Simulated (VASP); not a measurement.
# TiAu (P4mm) in VASP: further runs, part 2 of 2

VASP 6.6.1. The steps go on from the part before.

**4. Single point, PBEsol**

The input, INCAR:

```
ALGO = Fast
EDIFF = 1E-7
ENCUT = 520
GGA = PS
ISIF = 2
ISMEAR = 0
LASPH = True
LCHARG = True
LELF = True
LREAL = False
LVHAR = True
LWAVE = False
NBANDS = 18
NELM = 100
PREC = Accurate
SIGMA = 0.15
```

The input, KPOINTS:

```
k-points
0
Gamma
  14 14 14
```

The input, POSCAR:

```
TiAu
1.0
    3.2540000000      0.0000000000      0.0000000000
    0.0000000000      3.2540000000      0.0000000000
    0.0000000000      0.0000000000      3.2540000000
Ti Au
1 1
Direct
    0.5000000000      0.5000000000      0.5000000000
    0.0768285187      0.0000000000      0.0000000000
```

Potentials or basis: VASP PAW PBE potentials, release 64 (Ti_sv, Au).

On the command line:

```bash
cat potpaw_PBE.64/Ti_sv/POTCAR potpaw_PBE.64/Au/POTCAR > POTCAR
mpirun -np 1 vasp_std > vasp.out
```

OUTCAR:

```text
EDIFF = 1E-7
   ENCUT = 520
   GGA = PS
   ISIF = 2
   ISMEAR = 0
   LASPH = True
   LREAL = False
   NELM = 100
   PREC = Accurate

 ion  position               nearest neighbor table
   1  0.500  0.500  0.500-   2 2.68   2 2.68   2 2.68   2 2.68   2 2.97   2 2.97   2 2.97   2 2.97

   2  0.077  0.000  0.000-   1 2.68   1 2.68   1 2.68   1 2.68   1 2.97   1 2.97   1 2.97   1 2.97

  LATTYP: Found a simple cubic cell.
 ALAT       =     3.2540000000

  Lattice vectors:

[... 692 lines left out ...]
------------------------ aborting loop because EDIFF is reached ----------------------------------------

  FORCE on cell =-STRESS in cart. coord.  units (eV):
  Direction    XX          YY          ZZ          XY          YZ          ZX
  --------------------------------------------------------------------------------------
  -------------------------------------------------------------------------------------
  Total       -0.6927913     -0.5126218     -0.5126218     -0.0000000      0.0000000      0.0000000
  in kB      -32.2151655    -23.8371871    -23.8371871     -0.0000000      0.0000000      0.0000000
  external PRESSURE =     -26.6298466 kB  Pullay stress =       0.0000000 kB

 VOLUME and BASIS-vectors are now :
 -----------------------------------------------------------------------------
  energy-cutoff  :      520.00
  volume of cell :       34.46
      direct lattice vectors                 reciprocal lattice vectors
     3.254000000  0.000000000  0.000000000     0.307314075  0.000000000  0.000000000
     0.000000000  3.254000000  0.000000000     0.000000000  0.307314075  0.000000000
     0.000000000  0.000000000  3.254000000     0.000000000  0.000000000  0.307314075

 POSITION                                       TOTAL-FORCE (eV/Angst)
 -----------------------------------------------------------------------------------
      1.62700      1.62700      1.62700         0.609563     -0.000000      0.000000
      0.25000      0.00000      0.00000        -0.609563      0.000000     -0.000000
 -----------------------------------------------------------------------------------
    total drift:                                0.000062      0.000000      0.000000

  FREE ENERGIE OF THE ION-ELECTRON SYSTEM (eV)
  ---------------------------------------------------
  free  energy   TOTEN  =       -12.8639032958 eV

  energy  without entropy=      -12.8218838286  energy(sigma->0) =      -12.84289356
```

OSZICAR:

```text
N       E                     dE             d eps       ncg     rms          rms(c)
DAV:   1     0.205854913428E+03    0.20585E+03   -0.11773E+04 10376   0.141E+03
DAV:   2     0.189326255424E+00   -0.20567E+03   -0.20008E+03 10754   0.379E+02
DAV:   3    -0.142471593301E+02   -0.14436E+02   -0.14260E+02 16116   0.911E+01
[... 25 lines left out ...]
RMM:  29    -0.128639026372E+02   -0.29799E-06   -0.30188E-06  8293   0.489E-03    0.308E-03
RMM:  30    -0.128639028922E+02   -0.25503E-06   -0.25565E-06  7820   0.417E-03    0.303E-03
RMM:  31    -0.128639030675E+02   -0.17532E-06   -0.15532E-06  8586   0.392E-03    0.242E-03
RMM:  32    -0.128639032178E+02   -0.15025E-06   -0.13750E-06  7878   0.355E-03    0.202E-03
RMM:  33    -0.128639032958E+02   -0.78047E-07   -0.85356E-07  7146   0.295E-03
   1 F= -.12863903E+02 E0= -.12842894E+02  d E =-.420195E-01
```

Wall time 4.6 min (1 thread of Intel Xeon 8259CL, shared host); peak memory 0.3 GiB.

Results:

- Free energy: -12.8639 eV
- Pressure: -2.7 GPa
- Largest force: 0.610 eV/Å
- Band gap on the k mesh: zero (an odd number of electrons rules out a gap without spin polarisation)

Forces in eV/Å, atoms in the order of the input:
```
Ti   0.610  0.000  0.000
Au  -0.610  0.000  0.000
```

Caveat: the cell differs from its parent crystal (all Au atoms moved -0.250 Å, as atom 2 towards its neighbour atom 2 (Au) at 3.254 Å); the PAW data sets were made with another functional, which shifts forces and pressure a little; spin-orbit coupling is left out, which moves the levels of the heavy elements.

**5. Single point, PBEsol**

The input, INCAR:

```
  PREC = Accurate
  ENCUT = 520
  EDIFF = 1E-6
  ISMEAR = 0
  SIGMA = 0.15
  LREAL = False
  LASPH = True
  NELM = 60
  ALGO = Fast
  ISIF = 2
  LWAVE = False
  LCHARG = False
  GGA = PS
  NBANDS = 18
```

The input, KPOINTS:

```
Automatic mesh
0
Gamma
  14 14 14
```

POSCAR, as its differences from that of step 4:

```diff
@@ -9,2 +9,2 @@
     0.5000000000      0.5000000000      0.5000000000
-    0.0768285187      0.0000000000      0.0000000000
+   -0.0384142594      0.0000000000      0.0000000000
```

Potentials or basis: VASP PAW PBE potentials, release 64 (Ti_sv, Au).

On the command line:

```bash
cat potpaw_PBE.64/Ti_sv/POTCAR potpaw_PBE.64/Au/POTCAR > POTCAR
mpirun -np 1 vasp_std > vasp.out
```

OUTCAR:

```text
PREC = Accurate
   ENCUT = 520
   EDIFF = 1E-6
   ISMEAR = 0
   LREAL = False
   LASPH = True
   NELM = 60
   ISIF = 2
   GGA = PS

 ion  position               nearest neighbor table
   1  0.500  0.500  0.500-   2 2.75   2 2.75   2 2.75   2 2.75   2 2.89   2 2.89   2 2.89   2 2.89

   2  0.962  0.000  0.000-   1 2.75   1 2.75   1 2.75   1 2.75   1 2.89   1 2.89   1 2.89   1 2.89

  LATTYP: Found a simple cubic cell.
 ALAT       =     3.2540000000

  Lattice vectors:

 A1 = (   3.2540000000,   0.0000000000,   0.0000000000)
 A2 = (   0.0000000000,   3.2540000000,   0.0000000000)
 A3 = (   0.0000000000,   0.0000000000,   3.2540000000)

Analysis of symmetry for initial positions (statically):
=====================================================================
 Subroutine PRICEL returns:
 Original cell was already a primitive cell.

 Routine SETGRP: Setting up the symmetry group for a
 simple cubic supercell.

 Subroutine GETGRP returns: Found  8 space group operations
 (whereof  8 operations were pure point group operations)
 out of a pool of 48 trial point group operations.

The static configuration has the point symmetry C_4v.

Analysis of symmetry for dynamics (positions and initial velocities):
=====================================================================
 Subroutine PRICEL returns:
 Original cell was already a primitive cell.

 Routine SETGRP: Setting up the symmetry group for a
 simple cubic supercell.

 Subroutine GETGRP returns: Found  8 space group operations
 (whereof  8 operations were pure point group operations)
 out of a pool of 48 trial point group operations.

The dynamic configuration has the point symmetry C_4v.

 Subroutine INISYM returns: Found  8 space group operations
 (whereof  8 operations are pure point group operations),
 and found     1 'primitive' translations

----------------------------------------------------------------------------------------

                                     Primitive cell

  volume of cell :      34.4550

  direct lattice vectors                    reciprocal lattice vectors
     3.254000000  0.000000000  0.000000000     0.307314075  0.000000000  0.000000000
     0.000000000  3.254000000  0.000000000     0.000000000  0.307314075  0.000000000
     0.000000000  0.000000000  3.254000000     0.000000000  0.000000000  0.307314075

  length of vectors
     3.254000000  3.254000000  3.254000000     0.307314075  0.307314075  0.307314075

  position of ions in fractional coordinates (direct lattice)
     0.500000000  0.500000000  0.500000000
     0.961585741  0.000000000  0.000000000

  ion indices of the primitive-cell ions
   primitive index   ion index
                 1           1
                 2           2

----------------------------------------------------------------------------------------

 KPOINTS: Automatic mesh

Automatic generation of k-mesh.
 Grid dimensions read from file:
 generate k-points for:   14   14   14

 Generating k-lattice:

  Cartesian coordinates                     Fractional coordinates (reciprocal lattice)
     0.021951005  0.000000000  0.000000000     0.071428571  0.000000000  0.000000000
     0.000000000  0.021951005  0.000000000     0.000000000  0.071428571  0.000000000
     0.000000000  0.000000000  0.021951005     0.000000000  0.000000000  0.071428571

  Length of vectors
     0.021951005  0.021951005  0.021951005

  Shift w.r.t. Gamma in fractional coordinates (k-lattice)
     0.000000000  0.000000000  0.000000000

 Subroutine IBZKPT returns following result:
 ===========================================

 Found    288 irreducible k-points:

 Following reciprocal coordinates:
            Coordinates               Weight
  0.000000  0.000000  0.000000      1.000000
  0.071429  0.000000  0.000000      2.000000
  0.000000  0.071429  0.000000      4.000000
  0.142857  0.000000  0.000000      2.000000
  0.000000  0.142857  0.000000      4.000000
  0.214286  0.000000  0.000000      2.000000
[... 16 lines left out ...]
  0.071429  0.000000  0.214286      8.000000
  0.285714  0.071429  0.000000      8.000000
 [... further k-points ...]
   k-points           NKPTS =    288   k-points in BZ     NKDIM =    288   number of bands    NBANDS=     18
   number of dos      NEDOS =    301   number of ions     NIONS =      2
   total plane-waves  NPLWV =  13824
   dimension x,y,z NGX =    24 NGY =   24 NGZ =   24
   dimension x,y,z NGXF=    48 NGYF=   48 NGZF=   48
   ions per type =               1   1
   NGX,Y,Z   is equivalent  to a cutoff of  12.26, 12.26, 12.26 a.u.
   NGXF,Y,Z  is equivalent  to a cutoff of  24.52, 24.52, 24.52 a.u.
 SYSTEM =  unknown system
   PREC   = accura    normal or accurate (medium, high low for compatibility)
   ISTART =      0    job   : 0-new  1-cont  2-samecut
   ICHARG =      2    charge: 1-file 2-atom 10-const
   ISPIN  =      1    spin polarized calculation?
   LNONCOLLINEAR =      F non collinear calculations
   LSORBIT =      F    spin-orbit coupling
   LASPH  =      T    aspherical Exc in radial PAW
   ENCUT  =  520.0 eV  38.22 Ry    6.18 a.u.   6.05  6.05  6.05*2*pi/ulx,y,z
   NELM   =     60;   NELMIN=  2; NELMDL= -5     # of ELM steps
   EDIFF  = 0.1E-05   stopping-criterion for ELM
   LREAL  =      F    real-space projection
   EDIFFG = 0.1E-04   stopping-criterion for IOM
   NSW    =      0    number of steps for IOM
   IBRION =     -1    ionic relax: 0-MD 1-quasi-New 2-CG
   NFREE  =      0    steps in history (QN), initial steepest desc. (CG)
   ISIF   =      2    stress and relaxation
   ISYM   =      2    0-nonsym 1-usesym 2-fastsym
   POTIM  = 0.5000    time-step for ionic-motion
   TEBEG  =    0.0;   TEEND  =   0.0 temperature during run
   PSTRESS=    0.0 pullay stress
   NELECT =      23.0000    total number of electrons
   NUPDOWN=      -1.0000    fix difference up-down
   EMIN   =  10.00;   EMAX   =-10.00  energy-range for DOS
   EFERMI =   0.00;   METHOD = LEGACY
   ISMEAR =     0;   SIGMA  =   0.15  broadening in eV -4-tet -1-fermi 0-gaus
   EFERMI_NEDOS =   21; number of points for ismear=-14 and -15
   IALGO  =     68    algorithm
   IMIX   =      4    mixing-type and parameters
     AMIX     =   0.40;   BMIX     =  1.00
     AMIX_MAG =   1.60;   BMIX_MAG =  1.00
  volume/ion in A,a.u.               =      17.23       116.26
  Fermi-wavevector in a.u.,A,eV,Ry     =   1.430759  2.703743 27.852106  2.047072
  Thomas-Fermi vector in A             =   2.550570
   LORBIT       =      0    0 simple, 1 ext, 2 COOP (PROOUT), +10 PAW based schemes
   GGA     = PS    functional components
   LHFCALC =     F    Hartree Fock is set to
   AEXX    =    0.0000 exact exchange contribution
   IVDW    =     0    specifies the selected vdW correction
   LEPSILON=     F    determine dielectric tensor
   LRPA    =     F    only Hartree local field effects (RPA)
 non-spin polarized calculation
 RMM-DIIS sequential band-by-band and
 Gauss-broadening in eV      SIGMA  =   0.15
  energy-cutoff  :      520.00
  volume of cell :       34.46
 maximum number of plane-waves:       952
   NGX = 13   NGY = 13   NGZ = 13

 number of electron      23.0000003 magnetization

 Free energy of the ion-electron system (eV)
  ---------------------------------------------------
  ext. energy  EPLUGINS =         0.00000000
  ---------------------------------------------------
  free energy    TOTEN  =       -12.92090732 eV

  energy without entropy =      -12.87881266  energy(sigma->0) =      -12.89985999

 E-fermi :   9.1636     XC(G=0): -12.2575

 val. band max:        9.1562824142   @ k =   0.2143   0.4286   0.2143
 cond. band min:       9.1660248972   @ k =   0.1429   0.2857   0.1429
 fundamental gap:      0.0097424830
 Fermi energy:         9.1635651508

 k-point     1 :       0.0000    0.0000    0.0000
  band No.  band energies     occupation
      1     -48.0801      2.00000
      2     -24.3626      2.00000
      3     -24.3626      2.00000
      4     -24.3446      2.00000
      5       0.4853      2.00000
      6       2.9187      2.00000
[... 10 lines left out ...]
     17      15.8630      0.00000
     18      15.9904      0.00000
[... 463 lines left out ...]
 k-point    24 :       0.2857    0.0714    0.0000
  band No.  band energies     occupation
      1     -48.0728      2.00000
      2     -24.4241      2.00000
      3     -24.3641      2.00000
      4     -24.3575      2.00000
      5       1.8094      2.00000
      6       3.2963      2.00000
[... 10 lines left out ...]
     17      18.1487      0.00000
     18      18.9427      0.00000

 [... further k-points ...]

------------------------ aborting loop because EDIFF is reached ----------------------------------------

  FORCE on cell =-STRESS in cart. coord.  units (eV):
  Direction    XX          YY          ZZ          XY          YZ          ZX
  --------------------------------------------------------------------------------------
  -------------------------------------------------------------------------------------
  Total       -0.9818017     -0.9464212     -0.9464212      0.0000000      0.0000000      0.0000000
  in kB      -45.6543019    -44.0090929    -44.0090929      0.0000000      0.0000000      0.0000000
  external PRESSURE =     -44.5574959 kB  Pullay stress =       0.0000000 kB

 VOLUME and BASIS-vectors are now :
 -----------------------------------------------------------------------------
  energy-cutoff  :      520.00
  volume of cell :       34.46
      direct lattice vectors                 reciprocal lattice vectors
     3.254000000  0.000000000  0.000000000     0.307314075  0.000000000  0.000000000
     0.000000000  3.254000000  0.000000000     0.000000000  0.307314075  0.000000000
     0.000000000  0.000000000  3.254000000     0.000000000  0.000000000  0.307314075

 POSITION                                       TOTAL-FORCE (eV/Angst)
 -----------------------------------------------------------------------------------
      1.62700      1.62700      1.62700        -0.302828      0.000000      0.000000
      3.12900      0.00000      0.00000         0.302828      0.000000     -0.000000
 -----------------------------------------------------------------------------------
    total drift:                               -0.000137      0.000000     -0.000000

  FREE ENERGIE OF THE ION-ELECTRON SYSTEM (eV)
  ---------------------------------------------------
  free  energy   TOTEN  =       -12.9209073204 eV

  energy  without entropy=      -12.8788126553  energy(sigma->0) =      -12.89985999
```

OSZICAR:

```text
N       E                     dE             d eps       ncg     rms          rms(c)
DAV:   1     0.205995368323E+03    0.20600E+03   -0.11818E+04 10432   0.142E+03
DAV:   2     0.243184742357E+00   -0.20575E+03   -0.19996E+03 10868   0.379E+02
DAV:   3    -0.143301713737E+02   -0.14573E+02   -0.14393E+02 15952   0.917E+01
[... 20 lines left out ...]
RMM:  24    -0.129209018717E+02   -0.31964E-05   -0.32990E-05  8879   0.144E-02    0.163E-03
RMM:  25    -0.129209037600E+02   -0.18883E-05   -0.18843E-05  8067   0.123E-02    0.840E-04
RMM:  26    -0.129209054460E+02   -0.16860E-05   -0.17432E-05  8302   0.112E-02    0.543E-04
RMM:  27    -0.129209064494E+02   -0.10034E-05   -0.10182E-05  7843   0.982E-03    0.135E-04
RMM:  28    -0.129209073204E+02   -0.87098E-06   -0.93946E-06  6864   0.868E-03
   1 F= -.12920907E+02 E0= -.12899860E+02  d E =-.420947E-01
```

Run time: 3.6 min. Hardware: 1 thread of Intel Xeon 8259CL, shared host; peak memory 0.3 GiB.

What came out:

```yaml
Free_energy: -12.9209 eV
Pressure: -4.5 GPa
Largest_force: 0.303 eV/Å
Band_gap_on_the_k_mesh: zero (an odd number of electrons rules out a gap without spin polarisation)
```

Forces on the atoms (eV/Å):
```
Ti  -0.303  0.000  0.000
Au   0.303  0.000  0.000
```

Stress tensor (GPa, compression positive):
```
-4.57  0.00  0.00
 0.00 -4.40  0.00
 0.00  0.00 -4.40
```

Caveat: the cell differs from its parent crystal (all Au atoms moved +0.125 Å, as atom 2 towards its neighbour atom 2 (Au) at 3.254 Å); the cell stands under tension; the PAW data sets were made with another functional, which shifts forces and pressure a little; spin-orbit coupling is left out, which moves the levels of the heavy elements.

**6. The runs side by side**

```tsv
cell	further INCAR settings	gap on the mesh (eV)	pressure (GPa)	largest force (eV/Å)
as given, atomic positions A	ALGO = Fast; EDIFF = 1e-06; NBANDS = 18	none	4.5	1.75
as given, atomic positions B	ALGO = Fast; EDIFF = 1e-06; NBANDS = 18	none	0.3	1.04
as given, atomic positions C	ALGO = Fast; EDIFF = 1e-07; NBANDS = 18	none	-2.7	0.61
as given, atomic positions D	ALGO = Fast; EDIFF = 1e-06; NBANDS = 18	none	-4.5	0.30
```

Alike in all rows: task single point; level PBEsol; potentials or basis VASP PAW PBE potentials, release 64 (Ti_sv, Au); no spin polarisation; k mesh 14 × 14 × 14; cutoff (eV) 520; smearing gaussian 0.15 eV.

Caveats: the PAW data sets were made with another functional, which shifts forces and pressure a little; spin-orbit coupling is left out, which moves the levels of the heavy elements; the cell stands under pressure (at least some runs); the cell stands under tension (at least some runs).

Absolute energies hang on the potentials; compare differences alone.
